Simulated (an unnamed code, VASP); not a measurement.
## Cu15HO8 (Cuprite) in two plane-wave programs

Aim: how closely do two programs agree when they are given the same cell, functional and k mesh? The structure shown is the end of the VASP relaxation below.

Program: the unnamed code. Level of theory: plane waves, with VASP 6.6.1 beside it; single point at PBE. Results are calculated unless marked as measured.

### 1. Set-up

The cell holds 24 atoms: 1 H, 15 Cu and 8 O. Its edges and angles: a = 7.463 Å, b = 7.463 Å, c = 7.463 Å, α = 109.5°, β = 109.5°, γ = 109.5°. It derives from Cu2O (Cuprite). Nearest the centre at fractional (0.500, 0.750, 0.500): H1 at 0.16 Å, O23 at 1.18 Å, O17 at 1.49 Å, Cu9 at 2.94 Å, Cu13 at 2.94 Å, Cu5 at 2.95 Å, Cu10 at 3.12 Å, Cu15 at 3.14 Å. The cell carries charge −2.

### 2. VASP: relaxation, PBE

This run makes the geometry at which the two programs are then compared.

Lines of VASP's logs that name or quote its potential files are left out.

INCAR reads:

```
SYSTEM = Cu15HO8
PREC = Normal
ENCUT = 400
EDIFF = 1E-05
NELM = 120
ISMEAR = 0
SIGMA = 0.05
LREAL = Auto
ALGO = Fast
GGA = PE
NELECT = 216
NBANDS = 133
LORBIT = 11
LWAVE = True
LCHARG = .FALSE.
NCORE = 4
IBRION = 1
NSW = 50
ISIF = 2
EDIFFG = -0.03
POTIM = 0.3
MAXMIX = 40
ISYM = 0
```

POSCAR reads:

```
Cu15HO8
1.0
   -4.3088677702      4.3088677702      4.3088677702
    4.3088677702     -4.3088677702      4.3088677702
    4.3088677702      4.3088677702     -4.3088677702
H Cu O
1 15 8
Direct
    0.4990284249      0.7665984252      0.4991830268
    0.9942304691      0.2442395897      0.4994738595
    0.0055117649      0.7485092094      0.0036300487
    0.5006473093      0.2439592510      0.9958865082
    0.5008557945      0.4987197667      0.7342573490
    0.0258418364      0.0067860085      0.7586047504
    0.9769356481      0.4810629444      0.2332943268
    0.5015323302      0.0539469010      0.2938046022
    0.7339056620      0.4980828187      0.4998107295
    0.2926126449      0.0434733744      0.4972011726
    0.2366680231      0.4811539771      0.9753245122
    0.7610209540      0.0055442453      0.0234605878
    0.2658210038      0.2648548253      0.2648060148
    0.7654737067      0.7459514812      0.2383104616
    0.7085591215      0.2532537107      0.7033075760
    0.2413856828      0.7467860281      0.7636054263
    0.4988637630      0.5465464717      0.4996404161
    0.0134481845      0.9954574339      0.4983120961
    0.9879500505      0.4820007922      0.9849272577
    0.5014421075      0.9953170150      0.0117372614
    0.0080393752      0.0058247975      0.0055994635
    0.5007486855      0.4980244865      0.9916898485
    0.4997802799      0.9024946283      0.4986443217
    0.9937284479      0.5001017982      0.4984030327
```

KPOINTS reads:

```
Automatic mesh
0
Gamma
2 2 2
0 0 0
```

Potentials, in the order of the species: H, Cu and O (PBE family, release 64).

Run with:

```sh
mpirun -np 4 vasp_std
```

Numbers of over 12 decimals in the logs are rounded to 6 here.

Output:

```text
[banner, memory and clock lines left out]
running    4 mpi-ranks, on    1 nodes
 distrk:  each k-point on    4 cores,    1 groups
 distr:  one band on    4 cores,    1 groups

 POSCAR found type information on POSCAR H CuO
 POSCAR found :  3 types and      24 ions
 LDA part: xc-table for (Slater+PW92), standard interpolation
 POSCAR, INCAR and KPOINTS ok, starting setup
 FFT: planning ... GRIDC
 FFT: planning ... GRID_SOFT
 FFT: planning ... GRID
 WAVECAR not read
 entering main loop
       N       E                     dE             d eps       ncg     rms          rms(c)
DAV:   1     0.247704526491E+04    0.24770E+04   -0.75594E+04  2128   0.205E+03
DAV:   2     0.511882106913E+03   -0.19652E+04   -0.18693E+04  2128   0.525E+02
DAV:   3    -0.289577347131E+02   -0.54084E+03   -0.50277E+03  2530   0.272E+02
DAV:   4    -0.118316275192E+03   -0.89359E+02   -0.84634E+02  3270   0.117E+02
DAV:   5    -0.122148434207E+03   -0.38322E+01   -0.37737E+01  3072   0.334E+01BRMIX: very serious problems
 the old and the new charge density differ
 old charge density:   214.00000 new  215.99999
    0.340E+01
RMM:   6    -0.107492851374E+03    0.14656E+02   -0.16758E+02  2208   0.807E+01    0.219E+01
RMM:   7    -0.993411053615E+02    0.81517E+01   -0.59598E+01  2342   0.498E+01    0.703E+00
RMM:   8    -0.993303162384E+02    0.10789E-01   -0.42309E+00  2314   0.477E+00    0.475E+00
RMM:   9    -0.992405025563E+02    0.89814E-01   -0.11976E+00  2374   0.544E+00    0.306E+00
RMM:  10    -0.992178077058E+02    0.22695E-01   -0.46365E-01  2388   0.387E+00    0.232E+00
RMM:  11    -0.991288834229E+02    0.88924E-01   -0.19513E-01  2405   0.220E+00    0.867E-01
RMM:  12    -0.991255610496E+02    0.33224E-02   -0.11944E-01  2708   0.116E+00    0.300E-01
RMM:  13    -0.991272762402E+02   -0.17152E-02   -0.21225E-02  2729   0.462E-01    0.334E-01
RMM:  14    -0.991252086633E+02    0.20676E-02   -0.47465E-03  2398   0.264E-01    0.110E-01
RMM:  15    -0.991256251215E+02   -0.41646E-03   -0.31767E-03  2596   0.191E-01    0.110E-01
RMM:  16    -0.991254216156E+02    0.20351E-03   -0.48184E-04  2229   0.110E-01    0.441E-02
RMM:  17    -0.991254182896E+02    0.33260E-05   -0.52358E-04  2756   0.771E-02    0.269E-02
RMM:  18    -0.991254035879E+02    0.14702E-04   -0.56590E-05  1690   0.262E-02    0.701E-03
RMM:  19    -0.991254047684E+02   -0.11805E-05   -0.12731E-05  1289   0.182E-02
   1 F= -.99125405E+02 E0= -.99119700E+02  d E =-.991254E+02
[... from here on, the cycles between the ionic steps are left out ...]
   2 F= -.99127362E+02 E0= -.99121626E+02  d E =-.195767E-02
   3 F= -.99128423E+02 E0= -.99122684E+02  d E =-.106096E-02
   4 F= -.99130042E+02 E0= -.99124285E+02  d E =-.161887E-02
   8 F= -.99130453E+02 E0= -.99124681E+02  d E =0.470068E-02
   9 F= -.99128824E+02 E0= -.99123061E+02  d E =0.162916E-02
  10 F= -.99136713E+02 E0= -.99131055E+02  d E =-.788853E-02
  11 F= -.99140619E+02 E0= -.99135183E+02  d E =-.390668E-02
  12 F= -.99141672E+02 E0= -.99136324E+02  d E =-.105245E-02
  13 F= -.99144070E+02 E0= -.99138935E+02  d E =-.239790E-02
  14 F= -.99144568E+02 E0= -.99139503E+02  d E =-.498707E-03
  15 F= -.99144782E+02 E0= -.99139730E+02  d E =-.213387E-03
  16 F= -.99144876E+02 E0= -.99139834E+02  d E =-.943658E-04
  17 F= -.99144412E+02 E0= -.99139321E+02  d E =0.464659E-03
  18 F= -.99145586E+02 E0= -.99140632E+02  d E =-.117416E-02
  19 F= -.99147348E+02 E0= -.99142586E+02  d E =-.176206E-02
  20 F= -.99149246E+02 E0= -.99144751E+02  d E =-.189840E-02
 BRION: g(F)=  0.230E-03 g(S)=  0.000E+00 retain N=  1 mean eig= 7.34
 eig:   7.339
 bond charge predicted
       N       E                     dE             d eps       ncg     rms          rms(c)
DAV:   1    -0.991495253649E+02   -0.27948E-03   -0.10964E-01  2328   0.978E-01    0.443E-02
RMM:   2    -0.991496293163E+02   -0.10395E-03   -0.12967E-03  2345   0.216E-01    0.336E-02
RMM:   3    -0.991496679273E+02   -0.38611E-04   -0.40910E-04  2138   0.810E-02    0.379E-02
RMM:   4    -0.991496707801E+02   -0.28528E-05   -0.53620E-05  1655   0.346E-02
  21 F= -.99149671E+02 E0= -.99145226E+02  d E =-.424636E-03
 BRION: g(F)=  0.180E-03 g(S)=  0.000E+00 retain N=  1 mean eig= 3.51
 eig:   3.505
 reached required accuracy - stopping structural energy minimisation
 writing wavefunctions
```

OUTCAR, selected parts (step 2):

```text
NELECT = 216

 ion  position               nearest neighbor table
   1  0.499  0.767  0.499-  23 1.01
   2  0.994  0.244  0.499-  18 1.91  24 1.91
   3  0.006  0.749  0.004-  19 1.90  21 1.91
   4  0.501  0.244  0.996-  20 1.90  22 1.91
   5  0.501  0.499  0.734-  17 1.90  22 1.92  15 2.77  10 2.78
   6  0.026  0.007  0.759-  18 1.89  21 1.89
   7  0.977  0.481  0.233-  19 1.88  24 1.89
   8  0.502  0.054  0.294-  20 2.00  23 2.18  15 2.50  10 2.51   9 2.71  13 2.73
   9  0.734  0.498  0.500-  17 1.91  24 1.94   8 2.71  15 2.74
  10  0.293  0.043  0.497-  18 2.00  23 2.14   8 2.51  15 2.53  13 2.77   5 2.78
  11  0.237  0.481  0.975-  19 1.88  22 1.89
  12  0.761  0.006  0.023-  20 1.88  21 1.89
  13  0.266  0.265  0.265-  17 1.89  21 1.93   8 2.73  10 2.77
  14  0.765  0.746  0.238-  18 1.89  22 1.89
  15  0.709  0.253  0.703-  19 2.00  23 2.15   8 2.50  10 2.53   9 2.74   5 2.77
  16  0.241  0.747  0.764-  20 1.88  24 1.89
  17  0.499  0.547  0.500-  13 1.89   5 1.90   9 1.91
  18  0.013  0.995  0.498-   6 1.89  14 1.89   2 1.91  10 2.00
  19  0.988  0.482  0.985-  11 1.88   7 1.88   3 1.90  15 2.00
  20  0.501  0.995  0.012-  12 1.88  16 1.88   4 1.90   8 2.00
  21  0.008  0.006  0.006-  12 1.89   6 1.89   3 1.91  13 1.93
  22  0.501  0.498  0.992-  11 1.89  14 1.89   4 1.91   5 1.92
  23  0.500  0.902  0.499-   1 1.01  10 2.14  15 2.15   8 2.18
  24  0.994  0.500  0.498-   7 1.89  16 1.89   2 1.91   9 1.94

 Found      8 irreducible k-points:

   k-points           NKPTS =      8   k-points in BZ     NKDIM =      8   number of bands    NBANDS=    133

   dimension x,y,z NGX =    40 NGY =   40 NGZ =   40
   dimension x,y,z NGXF=    80 NGYF=   80 NGZF=   80

   ENCUT  =  400.0 eV  29.40 Ry    5.42 a.u.  12.17 12.17 12.17*2*pi/ulx,y,z

 k-points in reciprocal lattice and weights: Automatic mesh
   0.00000000  0.00000000  0.00000000       0.125
   0.50000000  0.00000000  0.00000000       0.125
   0.00000000  0.50000000  0.00000000       0.125
   0.00000000  0.00000000  0.50000000       0.125
   0.50000000  0.00000000  0.50000000       0.125
   0.50000000  0.50000000  0.00000000       0.125
   0.00000000  0.50000000  0.50000000       0.125
   0.50000000  0.50000000  0.50000000       0.125

 average (electrostatic) potential at core
       1 -34.4381       2 -66.8123       3 -66.8228       4 -66.8356       5 -66.6951
       6 -66.7834       7 -66.7846       8 -66.2437       9 -66.6785      10 -66.2489
      11 -66.7818      12 -66.7800      13 -66.6871      14 -66.7823      15 -66.2451
      16 -66.7815      17 -71.5914      18 -72.4606      19 -72.4611      20 -72.4599
      21 -72.5826      22 -72.5970      23 -71.1576      24 -72.5733

 E-fermi :   4.9523

 k-point     1 :       0.0000    0.0000    0.0000
  band No.  band energies     occupation
    ...
    104       3.4755      2.00000
    105       3.6647      2.00000
    106       3.8067      2.00000
    107       3.8134      2.00000
    108       4.1011      2.00000
    109       4.9901      0.28511
    110       5.2355      0.00000
    111       5.2507      0.00000
    112       5.5806      0.00000
    113       5.6063      0.00000
    ...

 k-point     2 :       0.5000    0.0000    0.0000
  band No.  band energies     occupation
    ...
    104       3.4331      2.00000
    105       3.4813      2.00000
    106       3.5918      2.00000
    107       3.6901      2.00000
    108       4.4083      2.00000
    109       5.0011      0.16756
    110       5.5193      0.00000
    111       5.8812      0.00000
    112       6.2667      0.00000
    113       6.4525      0.00000
    ...

 k-point     3 :       0.0000    0.5000    0.0000
  band No.  band energies     occupation
    ...
    104       3.4284      2.00000
    105       3.5557      2.00000
    106       3.5763      2.00000
    107       3.7121      2.00000
    108       4.7433      2.00000
    109       5.1274      0.00000
    110       5.7092      0.00000
    111       5.9598      0.00000
    112       5.9814      0.00000
    113       6.3120      0.00000
    ...

  Total        5.0037542      5.0269066      5.0254992     -0.0242682     -0.1160110      0.0584411
  in kB       25.0528456     25.1687649     25.1617186     -0.1215064     -0.5808448      0.2926036
  external PRESSURE =      25.1277764 kB  Pullay stress =       0.0000000 kB

  energy-cutoff  :      400.00
  volume of cell :      320.00
      direct lattice vectors                 reciprocal lattice vectors
    -4.308867770  4.308867770  4.308867770     0.000000000  0.116039764  0.116039764
     4.308867770 -4.308867770  4.308867770     0.116039764  0.000000000  0.116039764
     4.308867770  4.308867770 -4.308867770     0.116039764  0.116039764  0.000000000

 POSITION                                       TOTAL-FORCE (eV/Angst)
 -----------------------------------------------------------------------------------
      3.33523      0.98421      3.31483         0.017997     -0.008390      0.012500
     -1.10214      5.39951      3.19826        -0.008763      0.007809      0.003876
      3.19919     -3.19413      3.21718        -0.008660     -0.002803     -0.007987
      3.18622      5.41217     -1.09689         0.001635      0.009993     -0.010351
      3.17255      3.16196      1.14963         0.010664     -0.008428      0.005840
      3.15704      3.35110     -3.16540        -0.010773      0.003323     -0.012002
     -1.14875      3.17259      5.27452        -0.009333      0.011993     -0.004037
     -0.62597      3.16426      1.15882         0.012290     -0.012049      0.012296
      1.15261      3.15286      3.18962         0.007094     -0.006422      0.014327
      1.09521      3.19078     -0.64299         0.012796     -0.014971      0.015798
      5.24643      3.17510     -1.13732        -0.003493      0.010617     -0.008133
     -3.18603      3.35752      3.17756        -0.011420      0.003539     -0.010453
      1.14738      1.12422      1.15353         0.008541     -0.012001      0.004735
      0.94133      1.14306      5.45207        -0.002927      0.010767     -0.012057
      1.10372      4.94321      1.14433         0.015582     -0.016461      0.018966
      5.43327      1.13395      0.96359        -0.012740      0.010470     -0.003501
      2.37123      1.93827      2.36564         0.006116     -0.008388      0.011389
      6.36864     -2.07216      2.19258        -0.003871      0.004083     -0.004272
      2.05661      6.43765      2.07670        -0.003325      0.007621     -0.004419
      2.16256     -2.06942      6.38588        -0.007121      0.005891     -0.006643
      0.00537      0.03798      0.02721        -0.004117      0.004313     -0.005622
      4.25843      4.29630      0.02112        -0.006849      0.006218     -0.006832
      3.91470      0.39826      3.91176         0.004331     -0.011365      0.002800
      0.01301      4.28234      4.27991        -0.003654      0.004640     -0.006219
 -----------------------------------------------------------------------------------
    total drift:                               -0.009233      0.003211      0.002627

  FREE ENERGIE OF THE ION-ELECTRON SYSTEM (eV)
  ---------------------------------------------------
  free  energy   TOTEN  =       -99.1496707801 eV

  energy  without entropy=      -99.1407820642  energy(sigma->0) =      -99.14522642

 reached required accuracy - stopping structural energy minimisation

 total charge
# of ion       s       p       d       tot
------------------------------------------
    1        0.558   0.108   0.000   0.666
    2        0.404   0.290   9.241   9.935
    3        0.404   0.291   9.241   9.937
    4        0.405   0.293   9.241   9.939
    5        0.406   0.310   9.229   9.945
    6        0.418   0.291   9.247   9.956
    7        0.419   0.292   9.247   9.958
    8        0.396   0.261   9.258   9.915
    9        0.405   0.309   9.229   9.943
   10        0.388   0.265   9.258   9.911
   11        0.417   0.291   9.248   9.957
   12        0.418   0.292   9.248   9.958
   13        0.405   0.309   9.229   9.944
   14        0.417   0.291   9.248   9.956
   15        0.391   0.264   9.258   9.913
   16        0.419   0.293   9.247   9.958
   17        1.592   3.424   0.000   5.015
   18        1.581   3.449   0.000   5.030
   19        1.581   3.450   0.000   5.031
   20        1.581   3.451   0.000   5.032
   21        1.579   3.459   0.000   5.038
   22        1.579   3.460   0.000   5.039
   23        1.594   3.485   0.000   5.079
   24        1.580   3.458   0.000   5.038
--------------------------------------------------
tot         19.338  32.086 138.668 190.092

[... 3 further parts left out ...]
```

This run has no spin polarisation, although Cu can carry a moment. The cell is charged against a uniform background. The gap is under twice the smearing width, so the edge states are partly filled and the run can't tell a small gap from a semimetal.

(Part 1 of 2 ends here.)

[Lines on the potential files, build, host, timing and source positions are cut from VASP's logs without a mark.]

[Logs are printed without paths, hosts, clocks, repeated set-up lines and the standing remarks that a program may print on its own settings, such as how far it seeks lower states.]

[Hosts, paths, dates, database ids (printed as entryN), source tags and the programs' standing remarks are cut or masked in the printed files.]
